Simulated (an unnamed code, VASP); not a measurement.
**ZrRu in two plane-wave programs**

One calculation is typed for both programs; each brings its own data sets and cutoff. How far apart do they land? The structure shown is the end of the VASP relaxation below.

Calculated with the unnamed code; plane waves, with VASP 6.6.1 beside it; single point at PBE with D3(BJ).

**1. Starting point**

The cell holds 10 atoms: 5 Zr and 5 Ru. Its edges and angles: a = 3.250 Å, b = 4.596 Å, c = 24.192 Å, α = 90.0°, β = 90.0°, γ = 90.0°. It derives from ZrRu. The (1 1 0) slab of ZrRu, cut from the database cell (so at first; earlier steps may have moved the atoms). Vacuum lies along c.

Coordinates:

```xyz
10
Lattice="3.2500 0.0000 0.0000 0.0000 4.5962 0.0000 0.0000 0.0000 24.1924" Properties=species:S:1:pos:R:3
Zr    1.6250    0.0000    7.5000
Zr    1.6250    2.2981    9.7981
Zr    1.6250    0.0000   12.1017
Zr    1.6250    2.2981   14.4042
Zr    1.6250    0.0000   16.7257
Ru    0.0000    2.2981    7.5000
Ru    0.0000    0.0000    9.7981
Ru    0.0000    2.2981   12.0833
Ru    0.0000    0.0000   14.3947
Ru    0.0000    2.2981   16.5081
```

**2. VASP: relaxation, PBE with D3(BJ)**

This run makes the geometry at which the two programs are then compared.

Lines of VASP's logs that name or quote its potential files are left out.

INCAR

```
SYSTEM = ZrRu
PREC = Normal
ENCUT = 300
EDIFF = 1E-05
NELM = 120
ISMEAR = 1
SIGMA = 0.1
LREAL = .FALSE.
ALGO = Fast
GGA = PE
IVDW = 12
NBANDS = 80
LORBIT = 11
LWAVE = .FALSE.
LCHARG = .FALSE.
KPAR = 2
IBRION = 2
NSW = 40
ISIF = 2
EDIFFG = -0.03
POTIM = 0.4
MAXMIX = 40
IDIPOL = 3
LDIPOL = .TRUE.
DIPOL = 0.5 0.5 0.5
```

POSCAR

```
ZrRu
1.0
    3.2500000000      0.0000000000      0.0000000000
    0.0000000000      4.5961940777      0.0000000000
    0.0000000000      0.0000000000     24.1923881554
Zr Ru
5 5
Selective dynamics
Direct
    0.5000000000      0.0000000000      0.3100148700  F F F
    0.5000000000      0.5000000000      0.4050074300  F F F
    0.5000000000      0.0000000000      0.5000000000  T T T
    0.5000000000      0.5000000000      0.5949925700  T T T
    0.5000000000      0.0000000000      0.6899851300  T T T
    0.0000000000      0.5000000000      0.3100148700  F F F
    0.0000000000      0.0000000000      0.4050074300  F F F
    0.0000000000      0.5000000000      0.5000000000  T T T
    0.0000000000      0.0000000000      0.5949925700  T T T
    0.0000000000      0.5000000000      0.6899851300  T T T
```

KPOINTS

```
Automatic mesh
0
Gamma
6 4 1
0 0 0
```

The projector-augmented-wave data sets are Zr_sv and Ru_pv (PBE family, release 64).

Run with:

```console
> mpirun -np 2 vasp_std
```

Numbers of over 12 decimals in the logs are rounded to 6 here.

Log:

```text
[banner, memory and clock lines left out]
running    2 mpi-ranks, on    1 nodes
 distrk:  each k-point on    1 cores,    2 groups
 distr:  one band on    1 cores,    1 groups

 POSCAR found type information on POSCAR ZrRu
 POSCAR found :  2 types and      10 ions
 LDA part: xc-table for (Slater+PW92), standard interpolation
 POSCAR, INCAR and KPOINTS ok, starting setup
 FFT: planning ... GRIDC
 FFT: planning ... GRID_SOFT
 FFT: planning ... GRID
 WAVECAR not read
 entering main loop
       N       E                     dE             d eps       ncg     rms          rms(c)
DAV:   1     0.101786866135E+04    0.10179E+04   -0.61295E+04  2352   0.105E+03
DAV:   2    -0.202559818407E+02   -0.10381E+04   -0.10025E+04  2112   0.382E+02
DAV:   3    -0.890210752089E+02   -0.68765E+02   -0.67263E+02  3040   0.719E+01
DAV:   4    -0.968946976179E+02   -0.78736E+01   -0.78381E+01  3168   0.200E+01
DAV:   5    -0.973662021323E+02   -0.47150E+00   -0.47128E+00  2736   0.450E+00    0.341E+01
RMM:   6    -0.945960366729E+02    0.27702E+01   -0.21514E+01  2208   0.114E+01    0.171E+01
RMM:   7    -0.112064390652E+03   -0.17468E+02   -0.38985E+01  2390   0.156E+01    0.347E+01
RMM:   8    -0.937473013498E+02    0.18317E+02   -0.21786E+01  2301   0.124E+01    0.118E+01
RMM:   9    -0.911572911332E+02    0.25900E+01   -0.60845E+00  2162   0.708E+00    0.460E+00
RMM:  10    -0.923721291718E+02   -0.12148E+01   -0.23023E+00  2608   0.245E+00    0.598E+00
RMM:  11    -0.911779344812E+02    0.11942E+01   -0.52946E-01  2494   0.146E+00    0.337E+00
RMM:  12    -0.910905772525E+02    0.87357E-01   -0.18753E-01  2365   0.113E+00    0.232E+00
RMM:  13    -0.910517428332E+02    0.38834E-01   -0.14370E-01  2341   0.111E+00    0.125E+00
RMM:  14    -0.910362005345E+02    0.15542E-01   -0.79477E-02  2523   0.644E-01    0.587E-01
RMM:  15    -0.910358255492E+02    0.37499E-03   -0.26036E-02  2696   0.373E-01    0.384E-01
RMM:  16    -0.910355806858E+02    0.24486E-03   -0.82399E-03  2536   0.261E-01    0.240E-01
WARNING in EDDRMM: call to ZHEGV failed, returncode =   8  4     62
RMM:  17    -0.910352176679E+02    0.36302E-03   -0.72718E-03  2797   0.168E-01    0.610E-02
RMM:  18    -0.910354088034E+02   -0.19114E-03   -0.24648E-03  2840   0.957E-02    0.577E-02
RMM:  19    -0.910354109024E+02   -0.20990E-05   -0.92970E-04  2534   0.684E-02    0.447E-02
RMM:  20    -0.910354198059E+02   -0.89035E-05   -0.43609E-04  2466   0.455E-02    0.294E-02
RMM:  21    -0.910354624112E+02   -0.42605E-04   -0.22890E-04  2226   0.309E-02    0.204E-02
RMM:  22    -0.910355508230E+02   -0.88412E-04   -0.12054E-04  2137   0.256E-02    0.767E-03
WARNING in EDDRMM: call to ZHEGV failed, returncode =   6  3     56
RMM:  23    -0.910356521153E+02   -0.10129E-03   -0.95170E-05  1836   0.199E-02    0.792E-03
RMM:  24    -0.910357366575E+02   -0.84542E-04   -0.41985E-05  1434   0.134E-02    0.574E-03
RMM:  25    -0.910358259331E+02   -0.89276E-04   -0.29245E-05  1442   0.112E-02    0.331E-03
RMM:  26    -0.910358746634E+02   -0.48730E-04   -0.16375E-05  1170   0.836E-03    0.168E-03
RMM:  27    -0.910359099784E+02   -0.35315E-04   -0.14068E-05  1043   0.720E-03    0.165E-03
RMM:  28    -0.910359157103E+02   -0.57319E-05   -0.69528E-06   811   0.584E-03
   1 F= -.95721170E+02 E0= -.95722168E+02  d E =-.957212E+02
[... from here on, the cycles between the ionic steps are left out ...]
   2 F= -.95803697E+02 E0= -.95804527E+02  d E =-.825263E-01
[...]
WARNING in EDDRMM: call to ZHEGV failed, returncode =   8  4     42
WARNING in EDDRMM: call to ZHEGV failed, returncode =   6  3     41
   4 F= -.95858421E+02 E0= -.95860573E+02  d E =-.122763E-01
   5 F= -.95862084E+02 E0= -.95864436E+02  d E =-.159393E-01
   6 F= -.95862134E+02 E0= -.95864507E+02  d E =-.159895E-01
   7 F= -.95862128E+02 E0= -.95864493E+02  d E =-.159830E-01
   8 F= -.95862578E+02 E0= -.95864995E+02  d E =-.449756E-03
[...]
WARNING in EDDRMM: call to ZHEGV failed, returncode =   6  3     51
   9 F= -.95862789E+02 E0= -.95865264E+02  d E =-.661061E-03
  10 F= -.95863252E+02 E0= -.95865732E+02  d E =-.462638E-03
  11 F= -.95864061E+02 E0= -.95866563E+02  d E =-.127213E-02
  12 F= -.95864128E+02 E0= -.95866643E+02  d E =-.133890E-02
  13 F= -.95864386E+02 E0= -.95866920E+02  d E =-.258441E-03
 trial-energy change:   -0.000258  1 .order   -0.000243   -0.000292   -0.000194
 step:   2.2376(harm=  2.2376)  dis= 0.00000  next Energy=   -95.864561 (dE=-0.433E-03)
 bond charge predicted
       N       E                     dE             d eps       ncg     rms          rms(c)
DAV:   1    -0.911549402386E+02    0.68957E-02   -0.96894E-01  2000   0.625E+00    0.151E-01
RMM:   2    -0.911590190237E+02   -0.40788E-02   -0.43087E-02  1861   0.945E-01    0.271E-02
RMM:   3    -0.911593432364E+02   -0.32421E-03   -0.39789E-03  2002   0.228E-01    0.127E-02
RMM:   4    -0.911594487813E+02   -0.10554E-03   -0.96106E-04  2510   0.756E-02    0.168E-02
RMM:   5    -0.911594631266E+02   -0.14345E-04   -0.15635E-04  2037   0.282E-02    0.165E-02
RMM:   6    -0.911594662466E+02   -0.31200E-05   -0.36168E-05  1452   0.140E-02
  14 F= -.95864616E+02 E0= -.95867185E+02  d E =-.487893E-03
 curvature:  -5.14 expect dE=-0.910E-04 dE for cont linesearch -0.525E-06
 trial: gam=-0.03420 g(F)=  0.177E-04 g(S)=  0.000E+00 ort = 0.135E-04 (trialstep = 0.105E+01)
 search vector abs. value=  0.189E-04
 reached required accuracy - stopping structural energy minimisation
```

Parts of OUTCAR (step 2):

```text
ion  position               nearest neighbor table
   1  0.500  0.000  0.310-   7 2.81   7 2.81   6 2.81   6 2.81   6 2.81   6 2.81   2 3.25   2 3.25

  LATTYP: Found a simple orthorhombic cell.
 ALAT       =     3.2500000000
 B/A-ratio  =     1.4142135624
 C/A-ratio  =     7.4438117401

 Subroutine GETGRP returns: Found  8 space group operations
 (whereof  8 operations were pure point group operations)

The static configuration has the point symmetry D_2h.

 Found     12 irreducible k-points:

   k-points           NKPTS =     12   k-points in BZ     NKDIM =     12   number of bands    NBANDS=     80

   dimension x,y,z NGX =    14 NGY =   20 NGZ =  108
   dimension x,y,z NGXF=    28 NGYF=   40 NGZF=  216

   ENCUT  =  300.0 eV  22.05 Ry    4.70 a.u.   4.59  6.49 34.17*2*pi/ulx,y,z

   NELECT =     130.0000    total number of electrons

 k-points in reciprocal lattice and weights: Automatic mesh
   0.00000000  0.00000000  0.00000000       0.042
   0.16666667  0.00000000  0.00000000       0.083
   0.33333333  0.00000000  0.00000000       0.083
   0.50000000  0.00000000  0.00000000       0.042
   0.00000000  0.25000000  0.00000000       0.083
   0.16666667  0.25000000  0.00000000       0.167
   0.33333333  0.25000000  0.00000000       0.167
   0.50000000  0.25000000  0.00000000       0.083
   0.00000000  0.50000000  0.00000000       0.042
   0.16666667  0.50000000  0.00000000       0.083
   0.33333333  0.50000000  0.00000000       0.083
   0.50000000  0.50000000  0.00000000       0.042

 Edisp (eV)   -4.70255

 dipolmoment           0.000000      0.000000     -0.024536 electrons x Angstroem

 average (electrostatic) potential at core
       1 -80.7622       2 -80.3509       3 -80.4049       4 -80.1733       5 -80.8221
       6 -75.8077       7 -76.3348       8 -76.2843       9 -76.2966      10 -75.8447

 E-fermi :   3.1734

 k-point     1 :       0.0000    0.0000    0.0000
  band No.  band energies     occupation
    ...
     60       1.9669      2.00000
     61       2.2602      2.00000
     62       2.2872      2.00000
     63       2.5219      2.00000
     64       3.0712      2.05453
     65       3.2765     -0.05612
     66       4.1814     -0.00000
     67       4.2824     -0.00000
     68       4.5079     -0.00000
     69       4.6403     -0.00000
    ...

 k-point     2 :       0.1667    0.0000    0.0000
  band No.  band energies     occupation
    ...
     61       1.9839      2.00000
     62       2.3645      2.00000
     63       2.4396      2.00000
     64       3.0110      2.04398
     65       3.0310      2.06172
     66       3.7591     -0.00000
     67       4.2969     -0.00000
     68       4.3025     -0.00000
     69       4.4588     -0.00000
     70       4.6644     -0.00000
    ...

 k-point     3 :       0.3333    0.0000    0.0000
  band No.  band energies     occupation
    ...
     63       2.1897      2.00000
     64       2.6969      2.00000
     65       2.7797      2.00000
     66       2.9759      2.01731
     67       3.0221      2.05413
     68       3.6351     -0.00000
     69       4.0784     -0.00000
     70       4.0992     -0.00000
     71       4.4061     -0.00000
     72       4.5006     -0.00000
    ...

 Edisp (eV)   -4.70515

  Total      -8.03604    -8.70794    -3.16283     0.00000     0.00000     0.00000
  in kB     -35.62808   -38.60697   -14.02252     0.00000     0.00000     0.00000
  external pressure =      -29.42 kB  Pullay stress =        0.00 kB

  energy-cutoff  :      300.00
  volume of cell :      361.38
      direct lattice vectors                 reciprocal lattice vectors
     3.250000000  0.000000000  0.000000000     0.307692308  0.000000000  0.000000000
     0.000000000  4.596194078  0.000000000     0.000000000  0.217571317  0.000000000
     0.000000000  0.000000000 24.192388155     0.000000000  0.000000000  0.041335316

 POSITION                                       TOTAL-FORCE (eV/Angst)
 -----------------------------------------------------------------------------------
      1.62500      0.00000      7.50000         0.000000      0.000000     -0.460283
      1.62500      2.29810      9.79810         0.000000      0.000000     -0.731040
      1.62500      0.00000     12.10174         0.000000      0.000000     -0.007659
      1.62500      2.29810     14.40422         0.000000      0.000000      0.000272
      1.62500      0.00000     16.72574         0.000000      0.000000     -0.007754
      0.00000      2.29810      7.50000         0.000000      0.000000      1.347041
      0.00000      0.00000      9.79810         0.000000      0.000000     -0.161073
      0.00000      2.29810     12.08332         0.000000      0.000000      0.017809
      0.00000      0.00000     14.39468         0.000000      0.000000      0.004434
      0.00000      2.29810     16.50815         0.000000      0.000000     -0.001747
 -----------------------------------------------------------------------------------
    total drift:                                0.000000     -0.000000      0.003183

  FREE ENERGIE OF THE ION-ELECTRON SYSTEM (eV)
  ---------------------------------------------------
  free  energy   TOTEN  =       -95.8646159207 eV

  energy  without entropy=      -95.8723231726  energy(sigma->0) =      -95.86718500

 reached required accuracy - stopping structural energy minimisation

 vacuum level on the upper side and lower side of the slab         6.742         7.049

 total charge
# of ion       s       p       d       tot
------------------------------------------
    1        2.234   5.968   1.568   9.770
    2        2.237   6.010   1.596   9.843
    3        2.237   6.007   1.607   9.851
    4        2.243   6.012   1.648   9.903
    5        2.233   5.964   1.566   9.763
    6        0.367   6.127   6.111  12.605
    7        0.388   6.201   6.090  12.679
    8        0.387   6.199   6.101  12.687
    9        0.386   6.205   6.082  12.673
   10        0.385   6.150   6.143  12.678
--------------------------------------------------
tot         13.096  60.844  38.512 112.452

[... 3 further parts left out ...]
```

The run keeps the 4 symmetry operations of its start, so it cannot find a distortion of lower symmetry.

(Continued in part 2 of 2.)

[Lines on the potential files, build, host, timing and source positions are cut from VASP's logs without a mark.]

[Logs are printed without paths, hosts, clocks, repeated set-up lines and the standing remarks that a program may print on its own settings, such as how far it seeks lower states.]

[Hosts, paths, dates, database ids (printed as entryN), source tags and the programs' standing remarks are cut or masked in the printed files.]
